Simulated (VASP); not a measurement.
Here is a VASP 6.6.1 calculation.

The input INCAR:

```
PREC     = Accurate       # precision mode
ENCUT    = 520            # plane-wave cutoff, eV
EDIFF    = 1E-7           # SCF threshold, eV
ISMEAR   = -1             # smearing method
SIGMA    = 0.05           # smearing width, eV
LREAL    = F              # projectors in reciprocal space
LASPH    = T              # aspherical terms in the spheres
NELM     = 100            # most SCF steps
ALGO     = Normal         # electronic algorithm
ISIF     = 2              # what is computed and relaxed
LWAVE    = F              # write WAVECAR
LCHARG   = F              # write CHGCAR
GGA      = PE             # functional
NBANDS   = 64             # bands
```

Contents of KPOINTS:

```
regular mesh
0
Gamma
  5 5 5
```

Contents of POSCAR:

```
ZnGe3
1.0
    5.8289217711      0.0000000000      0.0000000000
   -2.9144608855      5.0479943304      0.0000000000
    0.0000000000      0.0000000000      5.1227650000
Ge Zn
6 2
Direct
    0.1612950000      0.3276240000      0.2495450000
    0.1689730000      0.8265970000      0.2588930000
    0.6582130000      0.8340620000      0.2534420000
    0.8346940000      0.6682610000      0.7445320000
    0.8318340000      0.1696860000      0.7495130000
    0.3362760000      0.1669100000      0.7490080000
    0.3284010000      0.6605570000      0.7516460000
    0.6728130000      0.3395920000      0.2566740000
```

Potentials or basis: VASP PAW PBE potentials, release 64 (Ge_d, Zn).

The run is started by

```sh
$ cat potpaw_PBE.64/Ge_d/POTCAR potpaw_PBE.64/Zn/POTCAR > POTCAR
$ mpirun -np 1 vasp_std > vasp.out
```

Task: What does it give for the band gap on the k mesh?

Result: None (metal or under the smearing width).

Task: Estimate the largest force.

Result: 0.122 eV/Å.

Task: What does it give for the pressure?

Result: -0.3 GPa.

Forces in eV/Å, atoms in the order of the input:
```
Ge   0.089  0.016 -0.048
Ge   0.007  0.041 -0.104
Ge   0.001 -0.059 -0.071
Ge  -0.053 -0.027  0.107
Ge  -0.035 -0.031  0.071
Ge   0.031  0.035  0.075
Zn   0.048  0.033  0.033
Zn  -0.089 -0.008 -0.061
```

Cost: the PBE single point behind this (8 atoms in its input) took 12 min on one MPI rank of Intel Xeon Platinum 8488C (Sapphire Rapids). The host was shared with other jobs.
